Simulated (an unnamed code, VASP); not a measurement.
## One calculation of YSb, two programs

```
CELL_PARAMETERS angstrom
0.12380 3.15690 3.15690
3.15690 0.12380 3.15690
3.15690 3.15690 0.12380
ATOMIC_POSITIONS crystal
Y 0.50000 0.50000 0.50000
Sb 0.00000 0.00000 0.00000
```

Change from the starting cell: equal xy, yz and zx shear strains of +4 %, crystal datasets.

Alike in both runs: task electric field gradients; functional PBE; k mesh 11 × 11 × 11; occupations fermi-dirac, width 0.03 eV; no spin polarisation.

```csv
,VASP,unnamed code
version,VASP 6.6.1,unnamed code
potentials or method,"VASP PAW PBE potentials, release 64 (Y_sv, Sb), cutoff 520 eV","all-electron PAW with datasets made for the crystal, scalar-relativistic"
```

```tsv
	VASP	unnamed code	unnamed code less VASP
pressure (GPa)	0.4	0.4	-0.01
largest component of the traceless stress (GPa)	0.98	0.99	+0.006
Vzz of the field gradient on the site that differs most (V/Å²)	2.1	3.1	+1.08
```

The unnamed code ran all-electron here, so the differences hold the error of VASP's frozen core and of both bases. The unnamed code warned: «gradients_without_spin_orbit».

The runs have no spin-orbit coupling, so splittings on Sb are missing.

Time and hardware:

|  | VASP | unnamed code |
| --- | --- | --- |
| wall time | not given | 17 s |
| run on | 1 core | 1 thread |
| processor | AMD EPYC 9R45 (Zen 5) | Arm Neoverse V2 |
| launch command | `mpirun -np 1 vasp_std > vasp.out` | `dft run input.yaml --threads 1 --pin off --max-ram 2048MiB --backend cpu --events-out ev --progress --plain --runs-dir out` |

Each time is that of a single run on a shared host, so it is rough. A run may also have computed things that aren't shown. The unnamed code was a development build. These times show the scale of the cost.
